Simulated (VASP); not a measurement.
# VPt (P4/mmm) in VASP: single point with PBEsol

Aim: the single point of VPt with PBEsol.

Everything below comes from runs of VASP 6.6.1. Logs are shortened: lines on timing, memory, paths and dates and some standing lists are left out, and cuts for length are marked.

### 1 The cell of the first run

Symmetry: P4/mmm, No. 123, tetragonal system. Conventional cell: a = 2.844 Å, b = 2.844 Å, c = 3.482 Å, α = 90.00°, β = 90.00°, γ = 90.00°. V (site symmetry 4/mmm) has 8 Pt at 2.66 Å and 6 V at 2.84 to 3.48 Å within 3.5 Å. Within 3.5 Å of Pt (site symmetry 4/mmm) lie 8 V at 2.66 Å and 6 Pt at 2.84 to 3.48 Å.

### 2 Single point, PBEsol, collinear spin, ferromagnetic start

INCAR reads:

```
  ALGO = Fast
  EDIFF = 1E-7
  ENCUT = 520
  GGA = PS
  ISIF = 2
  ISMEAR = 0
  ISPIN = 2
  LASPH = T
  LCHARG = F
  LMAXMIX = 4
  LORBIT = 11
  LREAL = F
  LWAVE = F
  MAGMOM = 0.19 0
  NBANDS = 22
  NELM = 150
  PREC = Accurate
  SIGMA = 0.15
```

KPOINTS reads:

```
k-points
0
Gamma
  20 20 14
```

POSCAR reads:

```
VPt
1.0
    2.8440485287      0.0000000000      0.0000000000
    0.0000000000      2.8440485287      0.0000000000
    0.0000000000      0.0000000000      3.4815903991
V Pt
1 1
Direct
    0.5000000000      0.5000000000      0.5000000000
    0.0000000000      0.0000000000      0.0000000000
```

Potentials or basis: VASP PAW PBE potentials, release 64 (V_sv, Pt).

On the command line:

```console
cat potpaw_PBE.64/V_sv/POTCAR potpaw_PBE.64/Pt/POTCAR > POTCAR
mpirun -np 1 vasp_std > vasp.out
```

OUTCAR:

```text
EDIFF = 1E-7
   ENCUT = 520
   GGA = PS
   ISIF = 2
   ISMEAR = 0
   ISPIN = 2
   LASPH = T
   LORBIT = 11
   LREAL = F
   NELM = 150
   PREC = Accurate

 ion  position               nearest neighbor table
   1  0.500  0.500  0.500-   2 2.66   2 2.66   2 2.66   2 2.66   2 2.66   2 2.66   2 2.66   2 2.66

   2  0.000  0.000  0.000-   1 2.66   1 2.66   1 2.66   1 2.66   1 2.66   1 2.66   1 2.66   1 2.66

  LATTYP: Found a simple tetragonal cell.
 ALAT       =     2.8440485287
 C/A-ratio  =     1.2241670154

  Lattice vectors:

 A1 = (   2.8440485287,   0.0000000000,   0.0000000000)
 A2 = (   0.0000000000,   2.8440485287,   0.0000000000)
 A3 = (   0.0000000000,   0.0000000000,   3.4815903991)

Analysis of symmetry for initial positions (statically):
=====================================================================
 Subroutine PRICEL returns:
 Original cell was already a primitive cell.

 Routine SETGRP: Setting up the symmetry group for a
 simple tetragonal supercell.

 Subroutine GETGRP returns: Found 16 space group operations
 (whereof 16 operations were pure point group operations)
 out of a pool of 16 trial point group operations.

The static configuration has the point symmetry D_4h.

Analysis of symmetry for dynamics (positions and initial velocities):
=====================================================================
 Subroutine PRICEL returns:
 Original cell was already a primitive cell.

 Routine SETGRP: Setting up the symmetry group for a
 simple tetragonal supercell.

 Subroutine GETGRP returns: Found 16 space group operations
 (whereof 16 operations were pure point group operations)
 out of a pool of 16 trial point group operations.

The dynamic configuration has the point symmetry D_4h.

Analysis of structural, dynamic, and magnetic symmetry:
=====================================================================
 Subroutine PRICEL returns:
 Original cell was already a primitive cell.

 Routine SETGRP: Setting up the symmetry group for a
 simple tetragonal supercell.

 Subroutine GETGRP returns: Found 16 space group operations
 (whereof 16 operations were pure point group operations)
 out of a pool of 16 trial point group operations.

The overall configuration has the point symmetry D_4h.

 Subroutine INISYM returns: Found 16 space group operations
 (whereof 16 operations are pure point group operations),
 and found     1 'primitive' translations

----------------------------------------------------------------------------------------

                                     Primitive cell

  volume of cell :      28.1612

  direct lattice vectors                    reciprocal lattice vectors
     2.844048529  0.000000000  0.000000000     0.351611440  0.000000000  0.000000000
     0.000000000  2.844048529  0.000000000     0.000000000  0.351611440  0.000000000
     0.000000000  0.000000000  3.481590399     0.000000000  0.000000000  0.287225057

  length of vectors
     2.844048529  2.844048529  3.481590399     0.351611440  0.351611440  0.287225057

  position of ions in fractional coordinates (direct lattice)
     0.500000000  0.500000000  0.500000000
     0.000000000  0.000000000  0.000000000

  ion indices of the primitive-cell ions
   primitive index   ion index
                 1           1
                 2           2

----------------------------------------------------------------------------------------

 KPOINTS: k-points

Automatic generation of k-mesh.
 Grid dimensions read from file:
 generate k-points for:   20   20   14

 Generating k-lattice:

  Cartesian coordinates                     Fractional coordinates (reciprocal lattice)
     0.017580572  0.000000000  0.000000000     0.050000000  0.000000000  0.000000000
     0.000000000  0.017580572  0.000000000     0.000000000  0.050000000  0.000000000
     0.000000000  0.000000000  0.020516075     0.000000000  0.000000000  0.071428571

  Length of vectors
     0.017580572  0.017580572  0.020516075

  Shift w.r.t. Gamma in fractional coordinates (k-lattice)
     0.000000000  0.000000000  0.000000000

 Subroutine IBZKPT returns following result:
 ===========================================

 Found    528 irreducible k-points:

 Following reciprocal coordinates:
            Coordinates               Weight
  0.000000  0.000000  0.000000      1.000000
  0.050000  0.000000  0.000000      4.000000
  0.100000  0.000000  0.000000      4.000000
  0.150000  0.000000  0.000000      4.000000
  0.200000  0.000000  0.000000      4.000000
  0.250000  0.000000  0.000000      4.000000
[... 16 lines left out ...]
  0.150000  0.100000  0.000000      8.000000
  0.200000  0.100000  0.000000      8.000000
 [... further k-points ...]
   k-points           NKPTS =    528   k-points in BZ     NKDIM =    528   number of bands    NBANDS=     22
   number of dos      NEDOS =    301   number of ions     NIONS =      2
   total plane-waves  NPLWV =  16128
   dimension x,y,z NGX =    24 NGY =   24 NGZ =   28
   dimension x,y,z NGXF=    48 NGYF=   48 NGZF=   56
   ions per type =               1   1
   NGX,Y,Z   is equivalent  to a cutoff of  14.03, 14.03, 13.37 a.u.
   NGXF,Y,Z  is equivalent  to a cutoff of  28.06, 28.06, 26.74 a.u.
 SYSTEM =  unknown system
   PREC   = accura    normal or accurate (medium, high low for compatibility)
   ISTART =      0    job   : 0-new  1-cont  2-samecut
   ICHARG =      2    charge: 1-file 2-atom 10-const
   ISPIN  =      2    spin polarized calculation?
   LNONCOLLINEAR =      F non collinear calculations
   LSORBIT =      F    spin-orbit coupling
   LASPH  =      T    aspherical Exc in radial PAW
   ENCUT  =  520.0 eV  38.22 Ry    6.18 a.u.   5.29  5.29  6.47*2*pi/ulx,y,z
   NELM   =    150;   NELMIN=  2; NELMDL= -5     # of ELM steps
   EDIFF  = 0.1E-06   stopping-criterion for ELM
   LREAL  =      F    real-space projection
   EDIFFG = 0.1E-05   stopping-criterion for IOM
   NSW    =      0    number of steps for IOM
   IBRION =     -1    ionic relax: 0-MD 1-quasi-New 2-CG
   NFREE  =      0    steps in history (QN), initial steepest desc. (CG)
   ISIF   =      2    stress and relaxation
   ISYM   =      2    0-nonsym 1-usesym 2-fastsym
   POTIM  = 0.5000    time-step for ionic-motion
   TEBEG  =    0.0;   TEEND  =   0.0 temperature during run
   PSTRESS=    0.0 pullay stress
   NELECT =      23.0000    total number of electrons
   NUPDOWN=      -1.0000    fix difference up-down
   EMIN   =  10.00;   EMAX   =-10.00  energy-range for DOS
   EFERMI =   0.00;   METHOD = LEGACY
   ISMEAR =     0;   SIGMA  =   0.15  broadening in eV -4-tet -1-fermi 0-gaus
   EFERMI_NEDOS =   21; number of points for ismear=-14 and -15
   IALGO  =     68    algorithm
   IMIX   =      4    mixing-type and parameters
     AMIX     =   0.40;   BMIX     =  1.00
     AMIX_MAG =   1.60;   BMIX_MAG =  1.00
  volume/ion in A,a.u.               =      14.08        95.02
  Fermi-wavevector in a.u.,A,eV,Ry     =   1.530266  2.891783 31.860947  2.341714
  Thomas-Fermi vector in A             =   2.637773
   LORBIT       =     11    0 simple, 1 ext, 2 COOP (PROOUT), +10 PAW based schemes
   GGA     = PS    functional components
   LHFCALC =     F    Hartree Fock is set to
   AEXX    =    0.0000 exact exchange contribution
   IVDW    =     0    specifies the selected vdW correction
   LEPSILON=     F    determine dielectric tensor
   LRPA    =     F    only Hartree local field effects (RPA)
 spin polarized calculation
 RMM-DIIS sequential band-by-band and
 Gauss-broadening in eV      SIGMA  =   0.15
  energy-cutoff  :      520.00
  volume of cell :       28.16
 maximum number of plane-waves:       774
 NGX is ok and might be reduce to    24
   NGX = 11   NGY = 11   NGZ = 13

 number of electron      22.9999997 magnetization       0.0002214

 Free energy of the ion-electron system (eV)
  ---------------------------------------------------
  ext. energy  EPLUGINS =         0.00000000
  ---------------------------------------------------
  free energy    TOTEN  =       -17.40656846 eV

  energy without entropy =      -17.37598919  energy(sigma->0) =      -17.39127882

 E-fermi :  11.3037     XC(G=0): -13.4385

 val. band max:       11.2975537438   @ k =   0.2000   0.1000   0.0714
 cond. band min:      11.3038080910   @ k =   0.4500   0.1500   0.5000
 fundamental gap:      0.0062543472
 Fermi energy:        11.3036891476

 spin component 1

 k-point     1 :       0.0000    0.0000    0.0000
  band No.  band energies     occupation
      1     -52.9907      1.00000
      2     -27.0428      1.00000
      3     -26.7435      1.00000
      4     -26.7435      1.00000
      5       1.7195      1.00000
      6       4.7879      1.00000
[... 14 lines left out ...]
     21      30.6647      0.00000
     22      30.6857      0.00000
[... 552 lines left out ...]
  band No.  band energies     occupation
      1     -52.9770      1.00000
      2     -27.0341      1.00000
      3     -26.8400      1.00000
      4     -26.7628      1.00000
      5       2.8952      1.00000
      6       5.3314      1.00000
[... 14 lines left out ...]
     21      28.6900      0.00000
     22      30.8304      0.00000

 [... further k-points ...]

 spin component 2

 k-point     1 :       0.0000    0.0000    0.0000
  band No.  band energies     occupation
      1     -52.9906      1.00000
      2     -27.0427      1.00000
      3     -26.7433      1.00000
      4     -26.7433      1.00000
      5       1.7195      1.00000
      6       4.7879      1.00000
[... 14 lines left out ...]
     21      30.6754      0.00000
     22      30.6857      0.00000
[... 552 lines left out ...]
  band No.  band energies     occupation
      1     -52.9768      1.00000
      2     -27.0340      1.00000
      3     -26.8398      1.00000
      4     -26.7626      1.00000
      5       2.8952      1.00000
      6       5.3314      1.00000
[... 14 lines left out ...]
     21      28.6900      0.00000
     22      30.8305      0.00000

 [... further k-points ...]

------------------------ aborting loop because EDIFF is reached ----------------------------------------

  FORCE on cell =-STRESS in cart. coord.  units (eV):
  Direction    XX          YY          ZZ          XY          YZ          ZX
  --------------------------------------------------------------------------------------
  -------------------------------------------------------------------------------------
  Total       -2.0866578     -2.0866578      3.1181459      0.0000000      0.0000000     -0.0000000
  in kB     -118.7162420   -118.7162420    177.4006997      0.0000000      0.0000000     -0.0000000
  external PRESSURE =     -20.0105948 kB  Pullay stress =       0.0000000 kB

 VOLUME and BASIS-vectors are now :
 -----------------------------------------------------------------------------
  energy-cutoff  :      520.00
  volume of cell :       28.16
      direct lattice vectors                 reciprocal lattice vectors
     2.844048529  0.000000000  0.000000000     0.351611440  0.000000000  0.000000000
     0.000000000  2.844048529  0.000000000     0.000000000  0.351611440  0.000000000
     0.000000000  0.000000000  3.481590399     0.000000000  0.000000000  0.287225057

 POSITION                                       TOTAL-FORCE (eV/Angst)
 -----------------------------------------------------------------------------------
      1.42202      1.42202      1.74080         0.000000      0.000000      0.000000
      0.00000      0.00000      0.00000         0.000000      0.000000      0.000000
 -----------------------------------------------------------------------------------
    total drift:                                0.000000      0.000000     -0.000000

  FREE ENERGIE OF THE ION-ELECTRON SYSTEM (eV)
  ---------------------------------------------------
  free  energy   TOTEN  =       -17.4065684561 eV

  energy  without entropy=      -17.3759891857  energy(sigma->0) =      -17.39127882

 total charge

# of ion       s       p       d       tot
------------------------------------------
    1        2.283   6.219   3.017  11.519
    2        0.769   0.734   8.006   9.509
--------------------------------------------------
tot          3.052   6.953  11.023  21.028

 magnetization (x)

# of ion       s       p       d       tot
------------------------------------------
    1       -0.000   0.000   0.000   0.000
    2        0.000  -0.000   0.000   0.000
--------------------------------------------------
tot          0.000  -0.000   0.000   0.000
```

It took 13 min on 1 thread of Oxide Virtual Turin-like, shared host; peak memory 0.52 GiB.

What came out:

| Quantity | Value |
| --- | --- |
| Free energy | -17.4066 eV |
| Pressure | -2.0 GPa |
| Net moment | 0.00 μB per cell |
| Valence electrons inside the program's atomic spheres | V 11.52; Pt 9.51 |

Caveat: the stress differs along the axes, from -12 to 18 GPa; the PAW data sets were made with another functional, which shifts forces and pressure a little; spin-orbit coupling is left out, which moves the levels of the heavy elements.
